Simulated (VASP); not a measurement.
# BW2 (I4/mcm) in VASP: single point with r2SCAN

Aim: the single point of BW2 with r2SCAN.

Program: VASP 6.6.1. These are calculated values, not measurements. Logs are shortened: lines on timing, memory, paths and dates and some standing lists are left out, and cuts for length are marked.

## Step 1: The cell of the first run

Symmetry: I4/mcm, No. 140, tetragonal system. Conventional cell: a = 5.674 Å, b = 5.674 Å, c = 4.849 Å, α = 90.00°, β = 90.00°, γ = 90.00°. Within 3.2 Å of B (site symmetry 422) lie 2 B at 2.42 Å and 8 W at 2.43 Å. W (site symmetry m2m) has 4 B at 2.43 Å and 11 W at 2.74 to 3.10 Å within 3.2 Å.

## Step 2: Single point, r2SCAN

Input file POSCAR:

```
BW2
1.0
   -2.8371779300      2.8371779300      2.4243847400
    2.8371779300     -2.8371779300      2.4243847400
    2.8371779300      2.8371779300     -2.4243847400
B W
2 4
Direct
    0.2500000000      0.2500000000      0.0000000000
    0.7500000000      0.7500000000      0.0000000000
    0.6704463801      0.1704463801      0.8408927603
    0.1704463801      0.3295536199      0.5000000000
    0.3295536199      0.8295536199      0.1591072397
    0.8295536199      0.6704463801      0.5000000000
```

Input file INCAR.step1:

```
ALGO = Normal ; EDIFF = 1E-4
ENCUT = 520 ; GGA = PE
ISMEAR = -1 ; LASPH = True
LCHARG = False ; LREAL = False
LWAVE = True ; NBANDS = 40
NELM = 100 ; PREC = Accurate
SIGMA = 0.1
```

Input file INCAR.step2:

```
ALGO = Normal ; EDIFF = 1E-6
ENCUT = 520 ; ISIF = 2
ISMEAR = -1 ; ISTART = 1
LASPH = True ; LCHARG = False
LMIXTAU = True ; LREAL = False
LWAVE = False ; METAGGA = R2SCAN
NBANDS = 40 ; NELM = 100
PREC = Accurate ; SIGMA = 0.1
```

Input file KPOINTS:

```
k-points
0
Gamma
  9 9 9
```

Potentials or basis: VASP PAW PBE potentials, release 64 (B, W_sv).

On the command line:

```bash
$ cat potpaw_PBE.64/B/POTCAR potpaw_PBE.64/W_sv/POTCAR > POTCAR
$ cp INCAR.step1 INCAR
$ mpirun -np 1 vasp_std > vasp.out
$ cp INCAR.step2 INCAR
$ mpirun -np 1 vasp_std > vasp.out
```

OUTCAR:

```text
EDIFF = 1E-6
   ENCUT = 520
   ISIF = 2
   ISMEAR = -1
   ISTART = 1
   LASPH = True
   LREAL = False
   METAGGA = R2SCAN
   NELM = 100
   PREC = Accurate

 ion  position               nearest neighbor table
   1  0.250  0.250  0.000-   3 2.43   5 2.43   4 2.43   6 2.43   4 2.43   6 2.43   5 2.43   3 2.43

   2  0.750  0.750  0.000-   3 2.43   5 2.43   4 2.43   6 2.43   6 2.43   4 2.43   3 2.43   5 2.43

   3  0.670  0.170  0.841-   1 2.43   2 2.43   1 2.43   2 2.43   5 2.74   5 2.74   5 2.74   4 2.98
                             6 2.98   6 2.98   4 2.98   4 3.10   6 3.10   6 3.10   4 3.10
   4  0.170  0.330  0.500-   2 2.43   1 2.43   1 2.43   2 2.43   6 2.74   6 2.74   6 2.74   5 2.98
                             3 2.98   5 2.98   3 2.98   3 3.10   5 3.10   5 3.10   3 3.10
   5  0.330  0.830  0.159-   1 2.43   2 2.43   1 2.43   2 2.43   3 2.74   3 2.74   3 2.74   6 2.98
                             4 2.98   6 2.98   4 2.98   6 3.10   4 3.10   4 3.10   6 3.10
   6  0.830  0.670  0.500-   1 2.43   2 2.43   2 2.43   1 2.43   4 2.74   4 2.74   4 2.74   5 2.98
                             3 2.98   5 2.98   3 2.98   3 3.10   5 3.10   3 3.10   5 3.10

  LATTYP: Found a body centered tetragonal cell.
 ALAT       =     5.6743558600
 C/A-ratio  =     0.8545057095

  Lattice vectors:

 A1 = (  -2.8371779300,   2.8371779300,   2.4243847400)
 A2 = (   2.8371779300,  -2.8371779300,   2.4243847400)
 A3 = (   2.8371779300,   2.8371779300,  -2.4243847400)

Analysis of symmetry for initial positions (statically):
=====================================================================
 Subroutine PRICEL returns:
 Original cell was already a primitive cell.

 Routine SETGRP: Setting up the symmetry group for a
 body centered tetragonal supercell.

 Subroutine GETGRP returns: Found 16 space group operations
 (whereof  8 operations were pure point group operations)
 out of a pool of 16 trial point group operations.

The static configuration has the point symmetry C_4h.
 The point group associated with its full space group is D_4h.

Analysis of symmetry for dynamics (positions and initial velocities):
=====================================================================
 Subroutine PRICEL returns:
 Original cell was already a primitive cell.

 Routine SETGRP: Setting up the symmetry group for a
 body centered tetragonal supercell.

 Subroutine GETGRP returns: Found 16 space group operations
 (whereof  8 operations were pure point group operations)
 out of a pool of 16 trial point group operations.

The dynamic configuration has the point symmetry C_4h.
 The point group associated with its full space group is D_4h.

 Subroutine INISYM returns: Found 16 space group operations
 (whereof  8 operations are pure point group operations),
 and found     1 'primitive' translations

----------------------------------------------------------------------------------------

                                     Primitive cell

  volume of cell :      78.0611

  direct lattice vectors                    reciprocal lattice vectors
    -2.837177930  2.837177930  2.424384740     0.000000000  0.176231457  0.206237893
     2.837177930 -2.837177930  2.424384740     0.176231457  0.000000000  0.206237893
     2.837177930  2.837177930 -2.424384740     0.176231457  0.176231457  0.000000000

  length of vectors
     4.687941828  4.687941828  4.687941828     0.271277708  0.271277708  0.249228916

  position of ions in fractional coordinates (direct lattice)
     0.250000000  0.250000000  0.000000000
     0.750000000  0.750000000  0.000000000
     0.670446380  0.170446380  0.840892760
     0.170446380  0.329553620  0.500000000
     0.329553620  0.829553620  0.159107240
     0.829553620  0.670446380  0.500000000

  ion indices of the primitive-cell ions
   primitive index   ion index
                 1           1
                 2           2
                 3           3
                 4           4
                 5           5
                 6           6

----------------------------------------------------------------------------------------

 KPOINTS: k-points

Automatic generation of k-mesh.
 Grid dimensions read from file:
 generate k-points for:    9    9    9

 Generating k-lattice:

  Cartesian coordinates                     Fractional coordinates (reciprocal lattice)
     0.000000000  0.019581273  0.022915321     0.111111111  0.000000000  0.000000000
     0.019581273  0.000000000  0.022915321     0.000000000  0.111111111  0.000000000
     0.019581273  0.019581273  0.000000000     0.000000000  0.000000000  0.111111111

  Length of vectors
     0.030141968  0.030141968  0.027692102

  Shift w.r.t. Gamma in fractional coordinates (k-lattice)
     0.000000000  0.000000000  0.000000000

 Subroutine IBZKPT returns following result:
 ===========================================

 Found     75 irreducible k-points:

 Following reciprocal coordinates:
            Coordinates               Weight
  0.000000  0.000000  0.000000      1.000000
  0.111111  0.000000 -0.000000      8.000000
  0.222222  0.000000 -0.000000      8.000000
  0.333333  0.000000 -0.000000      8.000000
  0.444444  0.000000 -0.000000      8.000000
  0.111111  0.111111 -0.000000      8.000000
[... 16 lines left out ...]
 -0.333333  0.333333  0.000000      4.000000
  0.444444  0.444444 -0.000000      8.000000
 [... further k-points ...]
   k-points           NKPTS =     75   k-points in BZ     NKDIM =     75   number of bands    NBANDS=     40
   number of dos      NEDOS =    301   number of ions     NIONS =      6
   total plane-waves  NPLWV =  46656
   dimension x,y,z NGX =    36 NGY =   36 NGZ =   36
   dimension x,y,z NGXF=    72 NGYF=   72 NGZF=   72
   ions per type =               2   4
   NGX,Y,Z   is equivalent  to a cutoff of  12.77, 12.77, 12.77 a.u.
   NGXF,Y,Z  is equivalent  to a cutoff of  25.53, 25.53, 25.53 a.u.
 SYSTEM =  unknown system
   PREC   = accura    normal or accurate (medium, high low for compatibility)
   ISTART =      1    job   : 0-new  1-cont  2-samecut
   ICHARG =      0    charge: 1-file 2-atom 10-const
   ISPIN  =      1    spin polarized calculation?
   LNONCOLLINEAR =      F non collinear calculations
   LSORBIT =      F    spin-orbit coupling
   LASPH  =      T    aspherical Exc in radial PAW
   ENCUT  =  520.0 eV  38.22 Ry    6.18 a.u.   8.72  8.72  8.72*2*pi/ulx,y,z
   NELM   =    100;   NELMIN=  2; NELMDL=  0     # of ELM steps
   EDIFF  = 0.1E-05   stopping-criterion for ELM
   LREAL  =      F    real-space projection
[... 7 lines left out ...]
   TEBEG  =    0.0;   TEEND  =   0.0 temperature during run
   PSTRESS=    0.0 pullay stress
   NELECT =      62.0000    total number of electrons
   NUPDOWN=      -1.0000    fix difference up-down
   EMIN   =  10.00;   EMAX   =-10.00  energy-range for DOS
   EFERMI =   0.00;   METHOD = LEGACY
   ISMEAR =    -1;   SIGMA  =   0.10  broadening in eV -4-tet -1-fermi 0-gaus
   EFERMI_NEDOS =   21; number of points for ismear=-14 and -15
   IALGO  =     38    algorithm
   IMIX   =      4    mixing-type and parameters
     AMIX     =   0.40;   BMIX     =  1.00
     AMIX_MAG =   1.60;   BMIX_MAG =  1.00
  volume/ion in A,a.u.               =      13.01        87.80
  Fermi-wavevector in a.u.,A,eV,Ry     =   1.516098  2.865009 31.273699  2.298552
  Thomas-Fermi vector in A             =   2.625533
   LORBIT       =      0    0 simple, 1 ext, 2 COOP (PROOUT), +10 PAW based schemes
   METAGGA = R2SCAN    functional components
   LHFCALC =     F    Hartree Fock is set to
   AEXX    =    0.0000 exact exchange contribution
   IVDW    =     0    specifies the selected vdW correction
   LEPSILON=     F    determine dielectric tensor
   LRPA    =     F    only Hartree local field effects (RPA)
 non-spin polarized calculation
  energy-cutoff  :      520.00
  volume of cell :       78.06
 maximum number of plane-waves:      2121
   NGX = 17   NGY = 17   NGZ = 17

 number of electron      62.0000000 magnetization

 Free energy of the ion-electron system (eV)
  ---------------------------------------------------
  ext. energy  EPLUGINS =         0.00000000
  ---------------------------------------------------
  free energy    TOTEN  =      -221.45263386 eV

  energy without entropy =     -221.34693889  energy(sigma->0) =     -221.39978637

 E-fermi :  10.6098     XC(G=0): -14.5927

 val. band max:       10.6089918758   @ k =   0.0000   0.0000   0.0000
 cond. band min:      10.6272339246   @ k =  -0.3333  -0.3333   0.1111
 fundamental gap:      0.0182420488
 Fermi energy:        10.6098182326

 k-point     1 :       0.0000    0.0000    0.0000
  band No.  band energies     occupation
      1     -65.6450      2.00000
      2     -65.5725      2.00000
      3     -65.5091      2.00000
      4     -65.5091      2.00000
      5     -29.4646      2.00000
      6     -29.4646      2.00000
[... 32 lines left out ...]
     39      16.1971      0.00000
     40      16.2627      0.00000

 k-point     2 :       0.1111    0.0000   -0.0000
  band No.  band energies     occupation
      1     -65.6406      2.00000
      2     -65.5716      2.00000
      3     -65.5122      2.00000
      4     -65.5113      2.00000
      5     -29.4937      2.00000
      6     -29.4847      2.00000
[... 32 lines left out ...]
     39      15.6406      0.00000
     40      16.0544      0.00000

 k-point     3 :       0.2222    0.0000   -0.0000
  band No.  band energies     occupation
      1     -65.6283      2.00000
      2     -65.5690      2.00000
      3     -65.5211      2.00000
      4     -65.5175      2.00000
      5     -29.5316      2.00000
      6     -29.5226      2.00000
[... 32 lines left out ...]
     39      15.0683      0.00000
     40      15.6391      0.00000

 k-point     4 :       0.3333    0.0000   -0.0000
  band No.  band energies     occupation
      1     -65.6100      2.00000
      2     -65.5664      2.00000
      3     -65.5335      2.00000
      4     -65.5262      2.00000
      5     -29.5624      2.00000
      6     -29.5565      2.00000
[... 32 lines left out ...]
     39      14.7825      0.00000
     40      15.1210      0.00000
[... 772 lines left out ...]
     39      14.8493      0.00000
     40      15.0695      0.00000

 k-point    23 :      -0.3333    0.3333    0.0000
  band No.  band energies     occupation
      1     -65.6216      2.00000
      2     -65.5756      2.00000
      3     -65.5297      2.00000
      4     -65.5091      2.00000
      5     -29.5309      2.00000
      6     -29.4657      2.00000
[... 32 lines left out ...]
     39      15.1003      0.00000
     40      15.1628      0.00000

 k-point    24 :       0.4444    0.4444   -0.0000
  band No.  band energies     occupation
      1     -65.6083      2.00000
      2     -65.5738      2.00000
      3     -65.5423      2.00000
      4     -65.5116      2.00000
      5     -29.5617      2.00000
      6     -29.4683      2.00000
[... 32 lines left out ...]
     39      14.7959      0.00000
     40      15.2456      0.00000

 [... further k-points ...]

------------------------ aborting loop because EDIFF is reached ----------------------------------------

  FORCE on cell =-STRESS in cart. coord.  units (eV):
  Direction    XX          YY          ZZ          XY          YZ          ZX
  --------------------------------------------------------------------------------------
  -------------------------------------------------------------------------------------
  Total       -8.4266107     -8.4266107     -8.3582659      0.0000000      0.0000000      0.0000000
  in kB     -172.9532930   -172.9532930   -171.5505386      0.0000000      0.0000000      0.0000000
  external PRESSURE =    -172.4857082 kB  Pullay stress =       0.0000000 kB

 VOLUME and BASIS-vectors are now :
 -----------------------------------------------------------------------------
  energy-cutoff  :      520.00
  volume of cell :       78.06
      direct lattice vectors                 reciprocal lattice vectors
    -2.837177930  2.837177930  2.424384740     0.000000000  0.176231457  0.206237893
     2.837177930 -2.837177930  2.424384740     0.176231457  0.000000000  0.206237893
     2.837177930  2.837177930 -2.424384740     0.176231457  0.176231457  0.000000000

 POSITION                                       TOTAL-FORCE (eV/Angst)
 -----------------------------------------------------------------------------------
      0.00000      0.00000      1.21219         0.000000      0.000000     -0.000000
      0.00000      0.00000      3.63658         0.000000      0.000000     -0.000000
      0.96717      3.80435     -0.00000         0.003257      0.003257      0.000000
      1.87000      0.96717      0.00000        -0.003257      0.003257     -0.000000
      1.87000     -0.96717      2.42438        -0.003257     -0.003257     -0.000000
      0.96717      1.87000      2.42438         0.003257     -0.003257     -0.000000
 -----------------------------------------------------------------------------------
    total drift:                               -0.000000     -0.000000      0.000000

  FREE ENERGIE OF THE ION-ELECTRON SYSTEM (eV)
  ---------------------------------------------------
  free  energy   TOTEN  =      -221.4526338589 eV

  energy  without entropy=     -221.3469388858  energy(sigma->0) =     -221.39978637
```

Wall time 7.6 min (1 thread of Intel Xeon Platinum 8488C (Sapphire Rapids), shared host); peak memory 0.34 GiB.

What came out:

```
Free energy            : -221.4526 eV
Pressure               : -17.2 GPa
Largest force          : 0.005 eV/Å
Band gap on the k mesh : zero (bands 31 and 32 overlap by 0.94 eV)
```

Forces in eV/Å, atoms in the order of the input:
```
B    0.000  0.000  0.000
B    0.000  0.000  0.000
W    0.003  0.003  0.000
W   -0.003  0.003  0.000
W   -0.003 -0.003  0.000
W    0.003 -0.003  0.000
```

Levels at points of the mesh, in eV from the Fermi level:
```tsv
k point	band 28	band 29	band 30	band 31	band 32	band 33	band 34	band 35
(0.00, 0.00, 0.00)	-2.90	-1.55	-1.08	0.00	0.86	0.86	1.40	2.32
```

Caveat: the cell stands under tension; the PAW data sets were made with another functional, which shifts forces and pressure a little; spin-orbit coupling is left out, which moves the levels of the heavy elements.
